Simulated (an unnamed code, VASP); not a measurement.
# InSb: VASP beside the unnamed code, part 2 of 2

Aim: how closely do two programs agree when they are given the same cell, functional and k mesh?  The structure shown is the end of the VASP relaxation below.

VASP 6.6.1 and the unnamed code.

So far: Starting point; VASP: relaxation, LDA.

## Step 3: unnamed code: single point, LDA

Level of this step: the unnamed code beside VASP: Kohn-Sham DFT, plane waves, LDA (unnamed code).

The unnamed code runs on its default PAW (the set named soft_2) files.

The same cell, functional (in two slightly different forms), mesh and smearing now go to the unnamed code, which takes its cutoff from its data sets.

Contents of input.yaml:

```yaml
crystal:
  lattice:
    - [9.1615583, 0.0, 0.0]
    - [0.0, 6.4782, 0.0]
    - [0.0, 0.0, 25.42967915]
  atoms:
    - { symbol: In, position: [0.25, 0.5, 0.32874972] }
    - { symbol: In, position: [0.75, 0.5, 0.32874972] }
    - { symbol: In, position: [0.5, 0.0664316, 0.42935203] }
    - { symbol: In, position: [0.0, 0.0664316, 0.42935203] }
    - { symbol: In, position: [0.75, 0.48966257, 0.48047121] }
    - { symbol: In, position: [0.25, 0.48966257, 0.48047121] }
    - { symbol: Sb, position: [0.5, 0.25, 0.32874972] }
    - { symbol: Sb, position: [0.0, 0.25, 0.32874972] }
    - { symbol: Sb, position: [0.75, 0.81847247, 0.40705194] }
    - { symbol: Sb, position: [0.25, 0.81847247, 0.40705194] }
    - { symbol: Sb, position: [0.0, 0.30016905, 0.522279] }
    - { symbol: Sb, position: [0.5, 0.30016905, 0.522279] }
hamiltonian:
  xc: lda
  pseudopotentials: { kind: paw }
kpoints:
  mp_grid: { grid: [2, 3, 1] }
scf:
  occupations: { method: gaussian, width: 0.05 }
  n_extra_bands: 7
efield:
  axis: 3
  dipole_correction: true
  ramp_width: 0.04
output:
  forces: true
  eigenvalues: true
```

Command:

```console
dft run input.yaml --threads 4 --pin off --max-ram 9216MiB --backend cpu --events-out ev --progress --plain --runs-dir out
```

Numbers of over 12 decimals in the logs are rounded to 6 here.

Output:

```text
scf.n_extra_bands = 7 over 84 filled bands (N_el = 168.0): the run solves 91 bands
Engine: dft, aarch64-unknown-linux-gnu
Pseudopotentials: kind: paw
Pseudopotential: In, paw, valence charge 13, recommended cutoff 420 eV (normal), In.paw
Pseudopotential: Sb, paw, valence charge 15, recommended cutoff 420 eV (normal), Sb.paw
Functional definition: SPW92
  exchange = slater_x
  correlation = pw_c
Crystal: 12 atoms, lattice volume = 1509.262 Å³
Basis set: ecut = 420 eV, 29551 PW (Γ)
Bands: 91, of which v1, the nominal top of the filled ones, is band 84 counted from 1 (83 counted from 0)
Symmetry: 4 space group operations
Space group: Pm (ITA 6), of the structure as read, at distance tolerance 1.1e-4 Å
k-points: 4 of 6 (time reversal used)
Non-local potential: In, projectors of the file, l = 0: 2, l = 1: 2, l = 2: 2, l = 3: 2
Non-local potential: Sb, projectors of the file, l = 0: 2, l = 1: 2, l = 2: 2, l = 3: 2
PAW form: soft (Blöchl's): semilocal exchange-correlation on the pseudo side does not see the compensation charge
PAW frozen core: In, regenerated for the run's functional, and the local potential with it (the file was generated under x = pbe(κ = 0.804, μ = 0.219515), c = pbe(β = 0.066725))
PAW frozen core: Sb, regenerated for the run's functional, and the local potential with it (the file was generated under x = pbe(κ = 0.804, μ = 0.219515), c = pbe(β = 0.066725))
PAW one-centre angular grid: In, 590 points (default); XC on 64 Gauss nodes
PAW one-centre angular grid: Sb, 590 points (default); XC on 64 Gauss nodes
Initial density: superposition of atomic densities (neutral atoms: chi_scale 0, normalization atom), corrected by the library's trained network
Initial wavefunctions: pseudopotential atomic-orbital guess
Functional: x = slater, c = lda
SCF iter   1: F=—  HF=-70754.174631 eV  |F-HF|=—  |Δ(HF+E_count)|=         —  Δρ=3.65e-3  dr2=1.76e-1  ethr=1.77e-3  p=-0.104 e·Å  D=-1.24e-2 V/Å  ΔV_dip=0.32 eV  dr2_dipole=9.98e-3  V_vac-E_F(+/−)=4.86/4.54 eV  ⟨swp⟩=7.0  Hψ=1537  notcnv=0
efield: sawtooth ramp at fractional position 0.9055 (placed from the atoms, in the widest stretch of the axis that holds none; the zero of the levels goes with the place), width 0.0400; the density the first Hamiltonian is built on has a dipole p = -0.104 e·Å; the dipole correction subtracts the counter field D = -1.24e-2 V/Å, which shifts the + side's vacuum level by +0.32 eV against the − side's; the planar-averaged density in the ramp window peaks in size at 4.4e-7 e/Å³
preconditioner: auto → LDOS  [insulator: Δε(μ)=0.158 eV  Ē_g=11.294 eV  σ=0.050 eV  W_gap=0.97  n_scr=164 (ndim 8)  ℏωp=9.9 eV  f_vac=0.684  D(μ)=0.93/eV (n_scr^D=2)  ε∞_Penn≈1.8  β→1.0]
SCF iter   2: F=—  HF=-70754.160948 eV  |F-HF|=—  |Δ(HF+E_count)|=   1.37e-2  Δρ=2.18e-3  dr2=1.16e-1  ethr=1.05e-4  p=0.008 e·Å  D=9.63e-4 V/Å  ΔV_dip=-0.02 eV  dr2_dipole=1.41e-2  V_vac-E_F(+/−)=4.59/4.62 eV  ⟨swp⟩=3.0  Hψ=820  notcnv=0  defer=9
SCF iter   3: F=—  HF=-70754.124575 eV  |F-HF|=—  |Δ(HF+E_count)|=   3.64e-2  Δρ=3.86e-4  dr2=3.90e-3  ethr=6.90e-5  p=-0.054 e·Å  D=-6.50e-3 V/Å  ΔV_dip=0.17 eV  dr2_dipole=5.02e-4  V_vac-E_F(+/−)=4.70/4.53 eV  ⟨swp⟩=2.5  Hψ=595  notcnv=0  defer=9
SCF iter   4: F=—  HF=-70754.123983 eV  |F-HF|=—  |Δ(HF+E_count)|=   5.93e-4  Δρ=1.24e-4  dr2=4.36e-4  ethr=2.32e-6  p=-0.042 e·Å  D=-5.05e-3 V/Å  ΔV_dip=0.13 eV  dr2_dipole=4.94e-5  V_vac-E_F(+/−)=4.67/4.54 eV  ⟨swp⟩=2.0  Hψ=652  notcnv=0  defer=9
SCF iter   5: F=—  HF=-70754.123895 eV  |F-HF|=—  |Δ(HF+E_count)|=   8.80e-5  Δρ=2.82e-5  dr2=1.89e-5  ethr=2.60e-7  p=-0.045 e·Å  D=-5.41e-3 V/Å  ΔV_dip=0.14 eV  dr2_dipole=9.66e-8  V_vac-E_F(+/−)=4.67/4.54 eV  ⟨swp⟩=2.0  Hψ=651  notcnv=0  defer=9
SCF iter   6: F=—  HF=-70754.123932 eV  |F-HF|=—  |Δ(HF+E_count)|=   3.70e-5  Δρ=1.06e-5  dr2=4.71e-6  ethr=1.12e-8  p=-0.045 e·Å  D=-5.42e-3 V/Å  ΔV_dip=0.14 eV  dr2_dipole=5.19e-7  V_vac-E_F(+/−)=4.67/4.54 eV  ⟨swp⟩=2.5  Hψ=702  notcnv=0  defer=9
SCF iter   7: F=—  HF=-70754.123933 eV  |F-HF|=—  |Δ(HF+E_count)|=   8.71e-7  Δρ=3.46e-6  dr2=3.58e-7  ethr=2.81e-9  p=-0.045 e·Å  D=-5.45e-3 V/Å  ΔV_dip=0.14 eV  dr2_dipole=2.71e-8  V_vac-E_F(+/−)=4.67/4.54 eV  ⟨swp⟩=2.0  Hψ=570  notcnv=0  defer=9
SCF iter   8: F=-70754.123933 eV  HF=-70754.123933 eV  |F-HF|=1.54e-8  |Δ(HF+E_count)|=   3.02e-7  Δρ=1.46e-6  dr2=8.80e-8  ethr=5.95e-11  p=-0.046 e·Å  D=-5.46e-3 V/Å  ΔV_dip=0.14 eV  dr2_dipole=8.78e-9  V_vac-E_F(+/−)=4.67/4.54 eV  ⟨swp⟩=13.5  Hψ=1614  notcnv=0
SCF 1 converged in 8 iterations: F = -70754.123933 eV  dr2 = 8.80e-8
  greatest PAW one-centre occupation: 0.998 electrons in one spin orbital (limit 2), on the Sb atom at site 7 (counted from 0), in its partial waves of l = 2
SCF converged after 8 iterations
Free energy (F): -70754.123933 eV
Harris-Foulkes:  -70754.123933 eV  (|F-HF|=1.54e-8)
Internal energy: -70754.121954 eV  (E = F + TS)
E sigma→0 (E₀):  -70754.122943 eV
Entropy (-TS):   -0.001979 eV (-0.165 meV/atom)
Fermi energy:    -1.441981 eV
Dipole field:    D = -0.005509 V/Å  (p = -0.045949 e·Å, saw-weighted, corrected)
Work function:   Φ+ = 4.6749 eV   Φ− = 4.5348 eV
Levels:          The Fermi level and band energies are counted from a zero that moves with the ramp; work functions are not
--- Per-component energies (eV) ---
  E_band       = -3019.106486
  E_kinetic    = 2704.824442
  E_local      = -120763.777474  (includes V_loc(G=0)·N_el)
  E_nonlocal   = 4417.648959
  E_hartree    = 58295.715143
  E_xc         = -2102.063511
  E_vxc        = -1181.938408  (∫ρ·V_xc dr)
  E_paw        = -50648.584923  (= ΣΔE_a)
  E_vpaw       = -4787.093699  (= ΣTr[D̂ρ^β])
  E_aug_tail   = 0.000138  (compensation charges beyond the density's cutoff)
  E_efield     = 0.000127  (sawtooth field / dipole correction)
  E_vefield    = -0.215641  (∫n·V_field dr)
  E_ewald      = 37337.054987
  E_core_change = 5.060160  (= ΣΔE_core)
  E_smearing   = -0.001979  (= −TS)
  E_closure    = -0.000000  (closes the sum)
  Σ components = -70754.123933   (vs F -70754.123933, Δ=0.00e0)
--- Forces (eV/Å), atoms counted from 1 ---
  atom   1  In     0.00000000    -0.31242914     0.73803404
  atom   2  In     0.00000000    -0.31242914     0.73803404
  atom   3  In    -0.00000000     0.00942040    -0.00197258
  atom   4  In     0.00000000     0.00942040    -0.00197258
  atom   5  In    -0.00000000     0.02447806     0.01930976
  atom   6  In    -0.00000000     0.02447806     0.01930976
  atom   7  Sb     0.00000000     0.29974260    -0.68956588
  atom   8  Sb     0.00000000     0.29974260    -0.68956588
  atom   9  Sb     0.00000000    -0.01665652     0.03390907
  atom  10  Sb     0.00000000    -0.01665652     0.03390907
  atom  11  Sb     0.00000000    -0.00455715    -0.09929149
  atom  12  Sb     0.00000000    -0.00455715    -0.09929149
  max |Σ_I F_I| component: 8.46e-4 eV/Å
--- Band table (eV) ---
  k-point 0: bands = [... 80 lower, -2.2981, -2.2960, -1.9327, -1.5060, -1.3514, -1.0106, -0.6141, -0.4252, ... 3 higher]
  k-point 1: bands = [... 80 lower, -2.2808, -2.1528, -2.0633, -1.9465, -1.3652, -1.0115, -0.2827, -0.0336, ... 3 higher]
  k-point 2: bands = [... 80 lower, -2.3778, -2.3778, -2.0953, -2.0953, -0.8239, -0.8239, 0.0949, 0.0949, ... 3 higher]
  k-point 3: bands = [... 80 lower, -2.4541, -2.4541, -1.9803, -1.9803, -0.7301, -0.7301, 0.0716, 0.0716, ... 3 higher]
```

Elapsed: 15 s, on 4 threads of Arm Neoverse V1, shared host; peak memory 2.4 GiB; 47 s of CPU time.

In the SCF lines HF is the Harris–Foulkes energy and dr2 the Hartree energy of the density residual, in eV; the loop may stop once dr2 is under the threshold and the program's other checks hold. Hψ counts applications of the Hamiltonian.

## Step 4: Side by side

Known differences besides the PAW data sets themselves: the two LDA forms differ slightly; the data sets hold 168 valence electrons in the unnamed code (default PAW (the set named soft_2) files) and 48 in VASP; the cutoff is 420 eV in the unnamed code and 400 eV in VASP (PREC = Normal, projectors in real space); the unnamed code makes its cores anew for this functional, VASP keeps those of its LDA data sets. Total energies have different zeros and are not compared.

Compared:

```csv
quantity,unnamed code,VASP,difference
gap on the k mesh (eV),0.141,0.151,-0.010
```

Forces on 10 of the 12 atoms, picked by the larger force of the two programs (eV/Å; atoms numbered as in POSCAR):

```csv
atom,"unnamed code x, y, z","VASP x, y, z"
In1,"0.000, -0.312, 0.738","0.000, -0.292, 0.719"
In2,"0.000, -0.312, 0.738","0.000, -0.292, 0.719"
In5,"0.000, 0.024, 0.019","0.000, 0.009, 0.019"
In6,"0.000, 0.024, 0.019","0.000, 0.009, 0.019"
Sb7,"0.000, 0.300, -0.690","0.000, 0.286, -0.741"
Sb8,"0.000, 0.300, -0.690","0.000, 0.286, -0.741"
Sb9,"0.000, -0.017, 0.034","0.000, 0.010, 0.012"
Sb10,"0.000, -0.017, 0.034","0.000, 0.010, 0.012"
Sb11,"0.000, -0.005, -0.099","0.000, -0.015, -0.023"
Sb12,"0.000, -0.005, -0.099","0.000, -0.015, -0.023"
```

The forces differ by 25 meV/Å r.m.s., which is 9.5 % of the r.m.s. force of 0.26 eV/Å (both taken over all components, held atoms included).

## Step 5: What moves the difference

The difference is large enough to ask for its cause, so further runs change the set-up of one program at a time, as the table lists.

```csv
run,r.m.s. force difference (% of the r.m.s. force)
as above,9.5
"cores kept as stored, as VASP does, whose cores stay as stored",9.7
The unnamed code's larger PAW set (cutoff 620 eV),9.4
norm-conserving potentials (cutoff 1143 eV),10
```

## Step 6: Results

| Quantity | Value |
| --- | --- |
| r.m.s. force difference (single point, LDA) | 9.5 % of the r.m.s. force |

**Reading.** The r.m.s. force difference is 9.5 % of the r.m.s. force (single point, LDA), beyond the 3 % picked in this series as the mark of a large difference. For single point, LDA: no further run halves the r.m.s. force difference; only the unnamed code's side was varied, and the unnamed code's runs with other potentials lie closer to each other than to VASP, which for this quantity points to VASP's side; this was not tested here. How closely two codes agree says nothing of how well the functional describes the real material.

[Lines on the potential files, build, host, timing and source positions are cut from VASP's logs without a mark.]

[Logs are printed without paths, hosts, clocks, repeated set-up lines and the standing remarks that a program may print on its own settings, such as how far it seeks lower states.]

[Hosts, paths, dates, database ids (printed as entryN), source tags and the programs' standing remarks are cut or masked in the printed files.]
